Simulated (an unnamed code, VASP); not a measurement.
# Mg2Te3O8 (C2/c) in two plane-wave programs, part 2 of 2

Aim: how closely do two programs agree when they are given the same cell, functional and k mesh? The structure shown is the start of the unnamed-code relaxation below; VASP solves that cell, so the two are compared at the walk's first step.

VASP 6.6.1 and the unnamed code.

So far: Set-up; the unnamed code: relaxation, r2SCAN.

## 3. VASP: single point, r2SCAN, start cell

Level of this step: r2SCAN; plane waves and PAW (Mg, Te, O) (VASP).

The same cell, functional, mesh and smearing now go to VASP, with its own data sets.

Lines of VASP's logs that name or quote its potential files are left out.

Contents of INCAR:

```
SYSTEM = Mg2Te3O8
PREC = Accurate
ENCUT = 580
EDIFF = 1E-06
NELM = 120
ISMEAR = -1
SIGMA = 0.01
LREAL = .FALSE.
ALGO = Normal
METAGGA = R2SCAN
LASPH = .TRUE.
NBANDS = 88
LORBIT = 11
LWAVE = .FALSE.
LCHARG = .FALSE.
ISIF = 2
GGA_COMPAT = .FALSE.
EFERMI = MIDGAP
LMIXTAU = .TRUE.
KPAR = 4
```

Contents of POSCAR:

```
Mg2Te3O8
1.0
    6.2991220000     -2.6095740000      0.0000000000
    6.2991220000      2.6095740000      0.0000000000
   -1.6982200000      0.0000000000     11.4586830000
Mg Te O
4 6 16
Direct
    0.4244092988      0.0398392561      0.3525079409
    0.9601607498      0.5755907072      0.1474921027
    0.5755907012      0.9601607558      0.6474921027
    0.0398392501      0.4244093047      0.8525079409
    0.8385788255      0.1614211804      0.2500000218
    0.1614211745      0.8385788314      0.7500000218
    0.0536652655      0.6744351749      0.4438373720
    0.3255648310      0.9463347404      0.0561626716
    0.9463347345      0.3255648369      0.5561626716
    0.6744351690      0.0536652714      0.9438373720
    0.7463471074      0.7273145049      0.4732760082
    0.2726855010      0.2536528985      0.0267240354
    0.2536528926      0.2726855069      0.5267240354
    0.7273144990      0.7463471133      0.9732760082
    0.7530509655      0.0181957805      0.3638897463
    0.9818042254      0.2469490404      0.1361102973
    0.2469490345      0.9818042313      0.6361102973
    0.0181957746      0.7530509714      0.8638897463
    0.9845391765      0.8548160935      0.1469178002
    0.1451839124      0.0154608294      0.3530822434
    0.0154608235      0.1451839183      0.8530822434
    0.8548160876      0.9845391824      0.6469178002
    0.1560499742      0.4447940433      0.3075171466
    0.5552059626      0.8439500318      0.1924828970
    0.8439500258      0.5552059686      0.6924828970
    0.4447940374      0.1560499801      0.8075171466
```

Contents of KPOINTS:

```
Automatic mesh
0
Gamma
6 6 3
0 0 0
```

Potentials, in the order of the species: Mg, Te and O (PBE family, release 64).

Started as:

```
$ mpirun -np 4 vasp_std
```

Numbers of over 12 decimals in the logs are rounded to 6 here.

Log:

```text
[banner, memory and clock lines left out]
running    4 mpi-ranks, on    1 nodes
 distrk:  each k-point on    1 cores,    4 groups
 distr:  one band on    1 cores,    1 groups

 POSCAR found type information on POSCAR MgTeO
 POSCAR found :  3 types and      26 ions
|                                                                             |
|               ----> ADVICE to this user running VASP <----                  |
|                                                                             |
|     You have a (more or less) 'large supercell' and for larger cells it     |
|     might be more efficient to use real-space projection operators.         |
|     Therefore, try LREAL= Auto in the INCAR file.                           |
|     Mind: For very accurate calculation, you might also keep the            |
|     reciprocal projection scheme (i.e. LREAL=.FALSE.).                      |
|                                                                             |

|                                                                             |
|               ----> ADVICE to this user running VASP <----                  |
|                                                                             |
|     You enforced a specific xc type in the INCAR file but a different       |
|     [... a line on the potential file left out ...]
|     I HOPE YOU KNOW WHAT YOU ARE DOING!                                     |
|                                                                             |

 LDA part: xc-table for (None), standard interpolation
 POSCAR, INCAR and KPOINTS ok, starting setup
 FFT: planning ... GRIDC
 FFT: planning ... GRID_SOFT
 FFT: planning ... GRID
 WAVECAR not read
 entering main loop
       N       E                     dE             d eps       ncg     rms          rms(c)
DAV:   1     0.844271213540E+03    0.84427E+03   -0.74590E+04  5984   0.161E+03
DAV:   2    -0.281207013180E+03   -0.11255E+04   -0.10878E+04  7472   0.329E+02
DAV:   3    -0.381627981344E+03   -0.10042E+03   -0.99271E+02  6800   0.105E+02
DAV:   4    -0.383732478046E+03   -0.21045E+01   -0.20896E+01  7128   0.152E+01
DAV:   5    -0.383771149743E+03   -0.38672E-01   -0.38626E-01  6880   0.209E+00    0.597E+01
DAV:   6    -0.333104798622E+03    0.50666E+02   -0.10038E+02  6616   0.342E+01    0.377E+01
DAV:   7    -0.315458689556E+03    0.17646E+02   -0.13260E+01  6896   0.125E+01    0.120E+01
DAV:   8    -0.327708216463E+03   -0.12250E+02   -0.44542E+00  6384   0.932E+00    0.960E+00
DAV:   9    -0.306020786447E+03    0.21687E+02   -0.66258E+00  6368   0.832E+00    0.554E+00
DAV:  10    -0.310913708853E+03   -0.48929E+01   -0.28158E+00  6520   0.672E+00    0.155E+00
DAV:  11    -0.310975832540E+03   -0.62124E-01   -0.25836E-01  6768   0.215E+00    0.931E-01
DAV:  12    -0.311001218376E+03   -0.25386E-01   -0.27851E-02  6112   0.752E-01    0.442E-01
DAV:  13    -0.311088071779E+03   -0.86853E-01   -0.23455E-02  6248   0.780E-01    0.177E-01
DAV:  14    -0.311096054986E+03   -0.79832E-02   -0.11920E-03  7080   0.185E-01    0.303E-01
DAV:  15    -0.311099831948E+03   -0.37770E-02   -0.47439E-04  6240   0.121E-01    0.336E-01
DAV:  16    -0.311097925855E+03    0.19061E-02   -0.46367E-03  6096   0.388E-01    0.713E-02
DAV:  17    -0.311103163768E+03   -0.52379E-02   -0.36014E-03  6024   0.351E-01    0.126E-01
DAV:  18    -0.311103215821E+03   -0.52053E-04   -0.60233E-05  7160   0.327E-02    0.117E-01
DAV:  19    -0.311103216782E+03   -0.96100E-06   -0.65375E-06  5912   0.122E-02
   1 F= -.31110322E+03 E0= -.31110322E+03  d E =0.000000E+00
```

Parts of OUTCAR (step 3):

```text
ion  position               nearest neighbor table
   1  0.424  0.040  0.353-  20 2.03  24 2.03  23 2.06  15 2.13  11 2.16  13 2.26   7 3.18   7 3.20
                             3 3.43   9 3.44   8 3.47   5 3.51   2 3.60   2 3.60
   2  0.960  0.576  0.147-  19 2.03  23 2.03  24 2.06  16 2.13  12 2.16  14 2.26   8 3.18   8 3.20
                             4 3.43  10 3.44   7 3.47   5 3.51   1 3.60   1 3.60
   3  0.576  0.960  0.647-  22 2.03  26 2.03  25 2.06  17 2.13  13 2.16  11 2.26   9 3.18   9 3.20
                             1 3.43   7 3.44  10 3.47   6 3.51   4 3.60   4 3.60
   4  0.040  0.424  0.853-  21 2.03  25 2.03  26 2.06  18 2.13  14 2.16  12 2.26  10 3.18  10 3.20
                             2 3.43   8 3.44   9 3.47   6 3.51   3 3.60   3 3.60
   5  0.839  0.161  0.250-  19 1.87  20 1.87  16 2.10  15 2.10   2 3.51   1 3.51   8 3.53   7 3.53

  LATTYP: Found a base centered monoclinic cell.
 ALAT       =    12.5982440000
 B/A-ratio  =     0.4142758308
 C/A-ratio  =     0.9194805865
 COS(beta)  =    -0.1466024984

 Subroutine GETGRP returns: Found  4 space group operations
 (whereof  2 operations were pure point group operations)

The static configuration has the point symmetry S_2 .
 The point group associated with its full space group is C_2h.

 Found     34 irreducible k-points:

   k-points           NKPTS =     34   k-points in BZ     NKDIM =     34   number of bands    NBANDS=     88

   dimension x,y,z NGX =    54 NGY =   54 NGZ =   96
   dimension x,y,z NGXF=   108 NGYF=  108 NGZF=  192

   ENCUT  =  580.0 eV  42.63 Ry    6.53 a.u.  13.39 13.39 22.75*2*pi/ulx,y,z

   NELECT =     140.0000    total number of electrons

 k-points in reciprocal lattice and weights: Automatic mesh
   0.00000000  0.00000000  0.00000000       0.009
   0.16666667 -0.00000000  0.00000000       0.037
   0.33333333 -0.00000000 -0.00000000       0.037
   0.50000000 -0.00000000  0.00000000       0.019
   0.16666667  0.16666667  0.00000000       0.019
   0.33333333  0.16666667  0.00000000       0.037
   0.50000000  0.16666667  0.00000000       0.037
  -0.33333333  0.16666667  0.00000000       0.037
  -0.16666667  0.16666667  0.00000000       0.019
[...]
-0.16666667 -0.33333333  0.33333333       0.037
  -0.16666667 -0.16666667  0.33333333       0.019

 average (electrostatic) potential at core
       1 -38.3685       2 -38.3685       3 -38.3685       4 -38.3685       5 -96.3898
       6 -96.3898       7 -96.5531       8 -96.5531       9 -96.5531      10 -96.5531
      11 -74.4940      12 -74.4940      13 -74.4940      14 -74.4940      15 -74.4257
      16 -74.4257      17 -74.4257      18 -74.4257      19 -73.9095      20 -73.9095
      21 -73.9095      22 -73.9095      23 -73.9160      24 -73.9160      25 -73.9160
      26 -73.9160

 E-fermi :   5.1370

 k-point     1 :       0.0000    0.0000    0.0000
  band No.  band energies     occupation
    ...
     66       2.5235      2.00000
     67       2.8022      2.00000
     68       2.8179      2.00000
     69       2.9371      2.00000
     70       3.1316      2.00000
     71       7.4760      0.00000
     72       7.6419      0.00000
     73       7.8513      0.00000
     74       7.8846      0.00000
     75       8.0619      0.00000
    ...

 k-point     2 :       0.1667   -0.0000    0.0000
  band No.  band energies     occupation
    ...
     66       2.5516      2.00000
     67       2.7796      2.00000
     68       2.8424      2.00000
     69       2.9428      2.00000
     70       3.0805      2.00000
     71       7.5518      0.00000
     72       7.5961      0.00000
     73       7.8365      0.00000
     74       7.8728      0.00000
     75       8.1590      0.00000
    ...

 k-point     3 :       0.3333   -0.0000   -0.0000
  band No.  band energies     occupation
    ...
     66       2.6003      2.00000
     67       2.7278      2.00000
     68       2.8442      2.00000
     69       2.9722      2.00000
     70       3.0007      2.00000
     71       7.4104      0.00000
     72       7.8103      0.00000
     73       7.9158      0.00000
     74       7.9520      0.00000
     75       8.1164      0.00000
    ...

  Total       -0.2163884     -0.3125055     -0.2040711      0.0000000      0.0000000     -0.0021517
  in kB       -0.9203017     -1.3290887     -0.8679161      0.0000000      0.0000000     -0.0091510
  external PRESSURE =      -1.0391022 kB  Pullay stress =       0.0000000 kB

  energy-cutoff  :      580.00
  volume of cell :      376.72
      direct lattice vectors                 reciprocal lattice vectors
     6.299122000 -2.609574000  0.000000000     0.079376142 -0.191602154  0.011763843
     6.299122000  2.609574000  0.000000000     0.079376142  0.191602154  0.011763843
    -1.698220000  0.000000000 11.458683000     0.000000000  0.000000000  0.087270064

 POSITION                                       TOTAL-FORCE (eV/Angst)
 -----------------------------------------------------------------------------------
      2.32572     -1.00356      4.03928         0.008140     -0.013868      0.011008
      9.42341     -1.00356      1.69007        -0.008140     -0.013868     -0.011008
      8.57430      1.00356      7.41941        -0.008140      0.013868     -0.011008
      1.47661      1.00356      9.76862         0.008140      0.013868      0.011008
      5.87457     -1.76709      2.86467        -0.000000      0.023307      0.000000
      5.02546      1.76709      8.59401        -0.000000     -0.023307      0.000000
      3.83266      1.61995      5.08579         0.027958      0.001878      0.016845
      7.91647      1.61995      0.64355        -0.027958      0.001878     -0.016845
      7.06736     -1.61994      6.37289        -0.027958     -0.001878     -0.016845
      2.98355     -1.61994     10.81513         0.027958     -0.001878      0.016845
      8.47905     -0.04967      5.42312        -0.011110      0.052071     -0.001819
      3.27009     -0.04967      0.30622         0.011110      0.052071      0.001819
      2.42098      0.04967      6.03556         0.011110     -0.052071      0.001819
      7.62994      0.04967     11.15246        -0.011110     -0.052071     -0.001819
      4.24021     -1.91766      4.16970        -0.034423      0.025998      0.006062
      7.50892     -1.91766      1.55964         0.034423      0.025998     -0.006062
      6.65981      1.91766      7.28899         0.034423     -0.025998     -0.006062
      3.39110      1.91766      9.89904        -0.034423     -0.025998      0.006062
     11.33682     -0.33852      1.68348        -0.042991     -0.033017     -0.019221
      0.41231     -0.33852      4.04586         0.042991     -0.033017      0.019221
     -0.43680      0.33852      9.77520         0.042991      0.033017      0.019221
     10.48771      0.33852      7.41283        -0.042991      0.033017     -0.019221
      3.26256      0.75350      3.52374        -0.041497     -0.017745     -0.046113
      8.48658      0.75350      2.20560         0.041497     -0.017745      0.046113
      7.63747     -0.75350      7.93494         0.041497      0.017745      0.046113
      2.41345     -0.75350      9.25308        -0.041497      0.017745     -0.046113
 -----------------------------------------------------------------------------------
    total drift:                               -0.000234     -0.000209     -0.002580

  FREE ENERGIE OF THE ION-ELECTRON SYSTEM (eV)
  ---------------------------------------------------
  free  energy   TOTEN  =      -311.1032167822 eV

  energy  without entropy=     -311.1032167822  energy(sigma->0) =     -311.10321678

 total charge
# of ion       s       p       d       tot
------------------------------------------
    1        0.125   0.150   0.062   0.337
    2        0.125   0.150   0.062   0.337
    3        0.125   0.150   0.062   0.337
    4        0.125   0.150   0.062   0.337
    5        1.397   1.564   0.281   3.243
    6        1.397   1.564   0.281   3.243
    7        1.420   1.538   0.268   3.226
    8        1.420   1.538   0.268   3.226
    9        1.420   1.538   0.268   3.226
   10        1.420   1.538   0.268   3.226
   11        1.575   3.509   0.000   5.085
   12        1.575   3.509   0.000   5.085
   13        1.575   3.509   0.000   5.085
   14        1.575   3.509   0.000   5.085
   15        1.578   3.516   0.000   5.093
   16        1.578   3.516   0.000   5.093
   17        1.578   3.516   0.000   5.093
   18        1.578   3.516   0.000   5.093
   19        1.575   3.496   0.000   5.071
   20        1.575   3.496   0.000   5.071
   21        1.575   3.496   0.000   5.071
   22        1.575   3.496   0.000   5.071
   23        1.569   3.542   0.000   5.112
   24        1.569   3.542   0.000   5.112
   25        1.569   3.542   0.000   5.112
   26        1.569   3.542   0.000   5.112
--------------------------------------------------
tot         34.163  66.137   1.883 102.183

[... 3 further parts left out ...]
```

The run ends at a pressure of -0.10 GPa, with forces up to 0.065 eV/Å.

## 4. Differences

Known differences besides the potentials themselves: VASP keeps PBE cores, the unnamed code makes them for the functional; the data sets hold 232 valence electrons in the unnamed code (on its PAW soft_1 files) and 140 in VASP; the cutoff is 500 eV in the unnamed code and 580 eV in VASP. Total energies have different zeros and are not compared.

Forces on 8 of the 26 atoms, those with the largest forces and the largest differences (eV/Å; atoms numbered as in POSCAR):

```
atom         unnamed x, y, z            VASP x, y, z
 Te5    0.000, -0.070, 0.000     0.000, 0.023, 0.000
 Te6     0.000, 0.070, 0.000    0.000, -0.023, 0.000
 O19     0.015, 0.019, 0.019  -0.043, -0.033, -0.019
 O21  -0.015, -0.019, -0.019     0.043, 0.033, 0.019
 O23     0.000, 0.011, 0.015  -0.041, -0.018, -0.046
 O24    0.000, 0.011, -0.015    0.041, -0.018, 0.046
 O25   0.000, -0.011, -0.015     0.041, 0.018, 0.046
 O26    0.000, -0.011, 0.015   -0.041, 0.018, -0.046
```

The forces differ by 37 meV/Å r.m.s., which is 136.9 % of the r.m.s. force of 0.027 eV/Å (both taken over all components). VASP's last cycles still show a density residual of 1e-02, so its state may not be settled.

## 5. Results

```
r.m.s. force difference (single point, r2SCAN, start cell) : 37 meV/Å
```

In words: The r.m.s. force difference is 37 meV/Å (single point, r2SCAN, start cell), beyond the 12 meV/Å picked in this series as the mark of a large difference. The data sets hold unlike numbers of valence electrons (232 in the unnamed code and 140 in VASP), so part of the differences may come from the potentials. What causes the difference of the single point, r2SCAN, start cell pair stays open here. Such differences can come from data sets, numerical settings and the points named under the comparisons, not from the functional's error against experiment.

[Lines on the potential files, build, host, timing and source positions are cut from VASP's logs without a mark.]

[Logs are printed without paths, hosts, clocks, repeated set-up lines and the standing remarks that a program may print on its own settings, such as how far it seeks lower states.]

[Hosts, paths, dates, database ids (printed as entryN), source tags and the programs' standing remarks are cut or masked in the printed files.]

[VASP runs that did not converge can be left out without a line of their own.]
